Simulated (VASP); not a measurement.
# YbZn (Pm-3m) in VASP: notebook, part 2 of 2

VASP 6.6.1. Earlier steps stand in the parts before.

## 5. Single point, r2SCAN

This run uses another cell than the first one, of 25.17 Å³/atom, 1.082 times its volume.

The input, POSCAR:

```
YbZn
1.0
    3.6924014329      0.0000000000      0.0000000000
    0.0000000000      3.6924014329      0.0000000000
    0.0000000000      0.0000000000      3.6924014329
Yb Zn
1 1
Direct
    0.0000000000      0.0000000000      0.0000000000
    0.5000000000      0.5000000000      0.5000000000
```

The input, INCAR.step1:

```
SYSTEM = YbZn
ALGO     = Normal         ! electronic algorithm
EDIFF    = 1E-4           ! SCF threshold, eV
ENCUT    = 520            ! plane-wave cutoff, eV
GGA      = PE             ! functional
ISMEAR   = -1             ! smearing method
LASPH    = .True.         ! aspherical terms in the spheres
LCHARG   = .False.        ! write CHGCAR
LREAL    = .False.        ! projectors in reciprocal space
LWAVE    = .True.         ! write WAVECAR
NBANDS   = 25             ! bands
NELM     = 80             ! most SCF steps
PREC     = Accurate       ! precision mode
SIGMA    = 0.15           ! smearing width, eV
```

The input, INCAR.step2:

```
SYSTEM = YbZn
ALGO     = Normal         ! electronic algorithm
EDIFF    = 1E-6           ! SCF threshold, eV
ENCUT    = 520            ! plane-wave cutoff, eV
ISIF     = 2              ! what is computed and relaxed
ISMEAR   = -1             ! smearing method
ISTART   = 1            
LASPH    = .True.         ! aspherical terms in the spheres
LCHARG   = .False.        ! write CHGCAR
LMIXTAU  = .True.       
LREAL    = .False.        ! projectors in reciprocal space
LWAVE    = .False.        ! write WAVECAR
METAGGA  = R2SCAN         ! meta-GGA
NBANDS   = 25             ! bands
NELM     = 80             ! most SCF steps
PREC     = Accurate       ! precision mode
SIGMA    = 0.15           ! smearing width, eV
```

The input, KPOINTS:

```
k-points
0
Gamma
  6 6 6
  0 0 0
```

Potentials or basis: VASP PAW PBE potentials, release 64 (Yb, Zn).

Launch:

```sh
$ cat potpaw_PBE.64/Yb/POTCAR potpaw_PBE.64/Zn/POTCAR > POTCAR
$ cp INCAR.step1 INCAR
$ mpirun -np 1 vasp_std > vasp.out
$ cp INCAR.step2 INCAR
$ mpirun -np 1 vasp_std > vasp.out
```

OUTCAR:

```text
SYSTEM = YbZn
   EDIFF = 1E-6
   ENCUT = 520
   ISIF = 2
   ISMEAR = -1
   ISTART = 1
   LASPH = .True.
   LREAL = .False.
   METAGGA = R2SCAN
   NELM = 80
   PREC = Accurate

 ion  position               nearest neighbor table
   1  0.000  0.000  0.000-   2 3.20   2 3.20   2 3.20   2 3.20   2 3.20   2 3.20   2 3.20   2 3.20

   2  0.500  0.500  0.500-   1 3.20   1 3.20   1 3.20   1 3.20   1 3.20   1 3.20   1 3.20   1 3.20

  LATTYP: Found a simple cubic cell.
 ALAT       =     3.6924014329

  Lattice vectors:

 A1 = (   3.6924014329,   0.0000000000,   0.0000000000)
 A2 = (   0.0000000000,   3.6924014329,   0.0000000000)
 A3 = (   0.0000000000,   0.0000000000,   3.6924014329)

Analysis of symmetry for initial positions (statically):
=====================================================================
 Subroutine PRICEL returns:
 Original cell was already a primitive cell.

 Routine SETGRP: Setting up the symmetry group for a
 simple cubic supercell.

 Subroutine GETGRP returns: Found 48 space group operations
 (whereof 48 operations were pure point group operations)
 out of a pool of 48 trial point group operations.

The static configuration has the point symmetry O_h .
[... 152 lines left out ...]
  free energy    TOTEN  =       -45.22334515 eV

  energy without entropy =      -44.97265128  energy(sigma->0) =      -45.09799822

 E-fermi :   1.6584     XC(G=0): -11.0017

 val. band max:        1.6574254641   @ k =   0.3333   0.3333   0.1667
 cond. band min:       1.7454272765   @ k =   0.3333   0.3333   0.0000
 fundamental gap:      0.0880018124
 Fermi energy:         1.6583652529

 k-point     1 :       0.0000    0.0000    0.0000
  band No.  band energies     occupation
      1     -51.7818      2.00000
      2     -23.3652      2.00000
      3     -23.3652      2.00000
      4     -23.3652      2.00000
      5      -5.5946      2.00000
      6      -5.5946      2.00000
[... 549 lines left out ...]
     24       9.2278      0.00000
     25       9.4456      0.00000

------------------------ aborting loop because EDIFF is reached ----------------------------------------

  FORCE on cell =-STRESS in cart. coord.  units (eV):
  Direction    XX          YY          ZZ          XY          YZ          ZX
  --------------------------------------------------------------------------------------
  -------------------------------------------------------------------------------------
  Total       -1.5106444     -1.5106444     -1.5106444     -0.0000000     -0.0000000      0.0000000
  in kB      -48.0779675    -48.0779675    -48.0779675     -0.0000000     -0.0000000      0.0000000
  external PRESSURE =     -48.0779675 kB  Pullay stress =       0.0000000 kB

 VOLUME and BASIS-vectors are now :
 -----------------------------------------------------------------------------
  energy-cutoff  :      520.00
  volume of cell :       50.34
      direct lattice vectors                 reciprocal lattice vectors
     3.692401433  0.000000000  0.000000000     0.270826458  0.000000000  0.000000000
     0.000000000  3.692401433  0.000000000     0.000000000  0.270826458  0.000000000
     0.000000000  0.000000000  3.692401433     0.000000000  0.000000000  0.270826458

 POSITION                                       TOTAL-FORCE (eV/Angst)
 -----------------------------------------------------------------------------------
      0.00000      0.00000      0.00000         0.000000      0.000000      0.000000
      1.84620      1.84620      1.84620         0.000000      0.000000      0.000000
 -----------------------------------------------------------------------------------
    total drift:                               -0.000000      0.000000      0.000000

  FREE ENERGIE OF THE ION-ELECTRON SYSTEM (eV)
  ---------------------------------------------------
  free  energy   TOTEN  =       -45.2233451523 eV

  energy  without entropy=      -44.9726512826  energy(sigma->0) =      -45.09799822
```

OUTCAR.step1:

```text
SYSTEM = YbZn
   EDIFF = 1E-4
   ENCUT = 520
   GGA = PE
   ISMEAR = -1
   LASPH = .True.
   LREAL = .False.
[... 774 lines left out ...]
      0.00000      0.00000      0.00000         0.000000      0.000000      0.000000
      1.84620      1.84620      1.84620         0.000000      0.000000      0.000000
 -----------------------------------------------------------------------------------
    total drift:                               -0.000000      0.000000      0.000000

  FREE ENERGIE OF THE ION-ELECTRON SYSTEM (eV)
  ---------------------------------------------------
  free  energy   TOTEN  =        -5.4099832502 eV

  energy  without entropy=       -5.1613383562  energy(sigma->0) =       -5.28566080
```

OSZICAR.step1:

```text
N       E                     dE             d eps       ncg     rms          rms(c)
DAV:   1     0.195783052388E+03    0.19578E+03   -0.14164E+04  1336   0.947E+03
DAV:   2     0.209970900017E+02   -0.17479E+03   -0.16895E+03  1280   0.676E+02
DAV:   3    -0.217234991046E+01   -0.23169E+02   -0.22798E+02  1380   0.143E+02
DAV:   4    -0.537387359450E+01   -0.32015E+01   -0.31815E+01  1897   0.385E+01
DAV:   5    -0.560161661855E+01   -0.22774E+00   -0.22738E+00  1728   0.118E+01    0.200E+01
DAV:   6    -0.747211416099E+01   -0.18705E+01   -0.14190E+01  1414   0.840E+01    0.378E+01
DAV:   7    -0.627249555984E+01    0.11996E+01   -0.60854E-01  1704   0.232E+01    0.288E+01
DAV:   8    -0.932634193024E+01   -0.30538E+01   -0.52840E+00  1167   0.450E+01    0.504E+01
DAV:   9    -0.960308715072E+01   -0.27675E+00   -0.13175E-01  1832   0.465E+00    0.580E+01
DAV:  10    -0.539579594539E+01    0.42073E+01   -0.92517E+00  1058   0.957E+01    0.853E+00
DAV:  11    -0.542414303663E+01   -0.28347E-01   -0.29840E-01  1659   0.553E+00    0.631E+00
DAV:  12    -0.541862211760E+01    0.55209E-02   -0.19958E-02  1671   0.272E+00    0.728E+00
DAV:  13    -0.541241027222E+01    0.62118E-02   -0.57289E-03  1559   0.182E+00    0.563E+00
DAV:  14    -0.540989414210E+01    0.25161E-02   -0.79917E-03  1693   0.136E+00    0.321E+00
DAV:  15    -0.541004793832E+01   -0.15380E-03   -0.88584E-04  1453   0.714E-01    0.279E+00
DAV:  16    -0.540998325015E+01    0.64688E-04   -0.46479E-05   706   0.237E-01
   1 F= -.54099833E+01 E0= -.52856608E+01  d E =-.248645E+00
```

It took 2.5 min on 1 thread of Intel Xeon 6975P-C, shared host; peak memory 0.19 GiB.

What came out:

```
Free energy            : -45.2233 eV
Pressure               : -4.8 GPa
Band gap on the k mesh : zero (band 18 reaches 2.93 eV, above the bottom of band 19 at 1.06 eV)
```

Caveat: the PAW data sets were made with another functional, which shifts forces and pressure a little; spin-orbit coupling is left out, which moves the levels of the heavy elements; without U or exact exchange the f levels are misplaced, which can shift volumes.

## 6. Single point, r2SCAN

This run uses another cell than the first one, of 25.81 Å³/atom, 1.110 times its volume.

The input, POSCAR:

```
YbZn
1.0
    3.7233016263      0.0000000000      0.0000000000
    0.0000000000      3.7233016263      0.0000000000
    0.0000000000      0.0000000000      3.7233016263
Yb Zn
1 1
Direct
    0.0000000000      0.0000000000      0.0000000000
    0.5000000000      0.5000000000      0.5000000000
```

The input, INCAR.step1:

```
SYSTEM = YbZn
ALGO = Normal
EDIFF = 1E-4
ENCUT = 520
GGA = PE
ISMEAR = -1
LASPH = .True.
LCHARG = .False.
LREAL = .False.
LWAVE = .True.
NBANDS = 25
NELM = 100
PREC = Accurate
SIGMA = 0.15
```

The input, INCAR.step2:

```
SYSTEM = YbZn
ALGO = Normal
EDIFF = 1E-6
ENCUT = 520
ISIF = 2
ISMEAR = -1
ISTART = 1
LASPH = .True.
LCHARG = .False.
LMIXTAU = .True.
LREAL = .False.
LWAVE = .False.
METAGGA = R2SCAN
NBANDS = 25
NELM = 100
PREC = Accurate
SIGMA = 0.15
```

KPOINTS is that of step 5.

Potentials or basis: VASP PAW PBE potentials, release 64 (Yb, Zn).

Launch:

```sh
$ cat potpaw_PBE.64/Yb/POTCAR potpaw_PBE.64/Zn/POTCAR > POTCAR
$ cp INCAR.step1 INCAR
$ mpirun -np 1 vasp_std > vasp.out
$ cp INCAR.step2 INCAR
$ mpirun -np 1 vasp_std > vasp.out
```

OUTCAR:

```text
SYSTEM = YbZn
   EDIFF = 1E-6
   ENCUT = 520
   ISIF = 2
   ISMEAR = -1
   ISTART = 1
   LASPH = .True.
   LREAL = .False.
   METAGGA = R2SCAN
   NELM = 100
   PREC = Accurate

 ion  position               nearest neighbor table
   1  0.000  0.000  0.000-   2 3.22   2 3.22   2 3.22   2 3.22   2 3.22   2 3.22   2 3.22   2 3.22

   2  0.500  0.500  0.500-   1 3.22   1 3.22   1 3.22   1 3.22   1 3.22   1 3.22   1 3.22   1 3.22

  LATTYP: Found a simple cubic cell.
 ALAT       =     3.7233016263

  Lattice vectors:

[... 741 lines left out ...]

  FORCE on cell =-STRESS in cart. coord.  units (eV):
  Direction    XX          YY          ZZ          XY          YZ          ZX
  --------------------------------------------------------------------------------------
  -------------------------------------------------------------------------------------
  Total       -1.7228222     -1.7228222     -1.7228222     -0.0000000     -0.0000000      0.0000000
  in kB      -53.4769199    -53.4769199    -53.4769199     -0.0000000     -0.0000000      0.0000000
  external PRESSURE =     -53.4769199 kB  Pullay stress =       0.0000000 kB

 VOLUME and BASIS-vectors are now :
 -----------------------------------------------------------------------------
  energy-cutoff  :      520.00
  volume of cell :       51.62
      direct lattice vectors                 reciprocal lattice vectors
     3.723301626  0.000000000  0.000000000     0.268578831  0.000000000  0.000000000
     0.000000000  3.723301626  0.000000000     0.000000000  0.268578831  0.000000000
     0.000000000  0.000000000  3.723301626     0.000000000  0.000000000  0.268578831

 POSITION                                       TOTAL-FORCE (eV/Angst)
 -----------------------------------------------------------------------------------
      0.00000      0.00000      0.00000         0.000000      0.000000      0.000000
      1.86165      1.86165      1.86165         0.000000      0.000000      0.000000
 -----------------------------------------------------------------------------------
    total drift:                               -0.000000      0.000000      0.000000

  FREE ENERGIE OF THE ION-ELECTRON SYSTEM (eV)
  ---------------------------------------------------
  free  energy   TOTEN  =       -45.1842152039 eV

  energy  without entropy=      -44.9319702740  energy(sigma->0) =      -45.05809274
```

OUTCAR.step1:

```text
SYSTEM = YbZn
   EDIFF = 1E-4
   ENCUT = 520
   GGA = PE
   ISMEAR = -1
   LASPH = .True.
   LREAL = .False.
[... 774 lines left out ...]
      0.00000      0.00000      0.00000         0.000000      0.000000      0.000000
      1.86165      1.86165      1.86165         0.000000      0.000000      0.000000
 -----------------------------------------------------------------------------------
    total drift:                               -0.000000      0.000000      0.000000

  FREE ENERGIE OF THE ION-ELECTRON SYSTEM (eV)
  ---------------------------------------------------
  free  energy   TOTEN  =        -5.3838834827 eV

  energy  without entropy=       -5.1347323238  energy(sigma->0) =       -5.25930790
```

OSZICAR.step1:

```text
N       E                     dE             d eps       ncg     rms          rms(c)
DAV:   1     0.201614825633E+03    0.20161E+03   -0.13980E+04  1352   0.953E+03
DAV:   2     0.239354752455E+02   -0.17768E+03   -0.17108E+03  1275   0.639E+02
DAV:   3    -0.196529692341E+01   -0.25901E+02   -0.25436E+02  1378   0.149E+02
DAV:   4    -0.531989924505E+01   -0.33546E+01   -0.33323E+01  1888   0.388E+01
DAV:   5    -0.557938674246E+01   -0.25949E+00   -0.25911E+00  1720   0.128E+01    0.192E+01
DAV:   6    -0.774314686554E+01   -0.21638E+01   -0.16685E+01  1446   0.876E+01    0.396E+01
DAV:   7    -0.632843849411E+01    0.14147E+01   -0.72524E-01  1695   0.253E+01    0.297E+01
DAV:   8    -0.952716618945E+01   -0.31987E+01   -0.53730E+00  1167   0.449E+01    0.523E+01
DAV:   9    -0.991086967199E+01   -0.38370E+00   -0.14227E-01  1840   0.562E+00    0.609E+01
DAV:  10    -0.536426351177E+01    0.45466E+01   -0.10638E+01  1059   0.100E+02    0.105E+01
DAV:  11    -0.539717280826E+01   -0.32909E-01   -0.31606E-01  1715   0.659E+00    0.668E+00
DAV:  12    -0.539155513779E+01    0.56177E-02   -0.28234E-02  1680   0.296E+00    0.791E+00
DAV:  13    -0.538583740010E+01    0.57177E-02   -0.65910E-03  1613   0.205E+00    0.591E+00
DAV:  14    -0.538380778629E+01    0.20296E-02   -0.61292E-03  1606   0.103E+00    0.293E+00
DAV:  15    -0.538395227648E+01   -0.14449E-03   -0.60334E-04  1308   0.608E-01    0.251E+00
DAV:  16    -0.538388348265E+01    0.68794E-04   -0.56697E-05   687   0.303E-01
   1 F= -.53838835E+01 E0= -.52593079E+01  d E =-.249151E+00
```

Run time: 2.9 min. Hardware: 1 thread of Intel Xeon 6975P-C, shared host; peak memory 0.19 GiB.

Results:

| Item | Value |
| --- | --- |
| Free energy | -45.1842 eV |
| Pressure | -5.3 GPa |
| Band gap on the k mesh | zero (band 18 reaches 2.85 eV, above the bottom of band 19 at 0.96 eV) |

Caveat: the PAW data sets were made with another functional, which shifts forces and pressure a little; spin-orbit coupling is left out, which moves the levels of the heavy elements; without U or exact exchange the f levels are misplaced, which can shift volumes.

## 7. Summary

| cell | gap on the mesh (eV) | pressure (GPa) |
| --- | --- | --- |
| a = 3.596 Å, 2 atoms | none | -1.9 |
| a = 3.629 Å, 2 atoms | none | -3.0 |
| a = 3.661 Å, 2 atoms | none | -4.0 |
| a = 3.692 Å, 2 atoms | none | -4.8 |
| a = 3.723 Å, 2 atoms | none | -5.3 |

Alike in all rows: task single point; level r2SCAN; potentials or basis VASP PAW PBE potentials, release 64 (Yb, Zn); no spin polarisation; k mesh 6 × 6 × 6; cutoff (eV) 520; smearing fermi-dirac 0.15 eV.

Caveats: the PAW data sets were made with another functional, which shifts forces and pressure a little; spin-orbit coupling is left out, which moves the levels of the heavy elements; without U or exact exchange the f levels are misplaced, which can shift volumes.

Absolute energies hang on the potentials; compare differences alone.
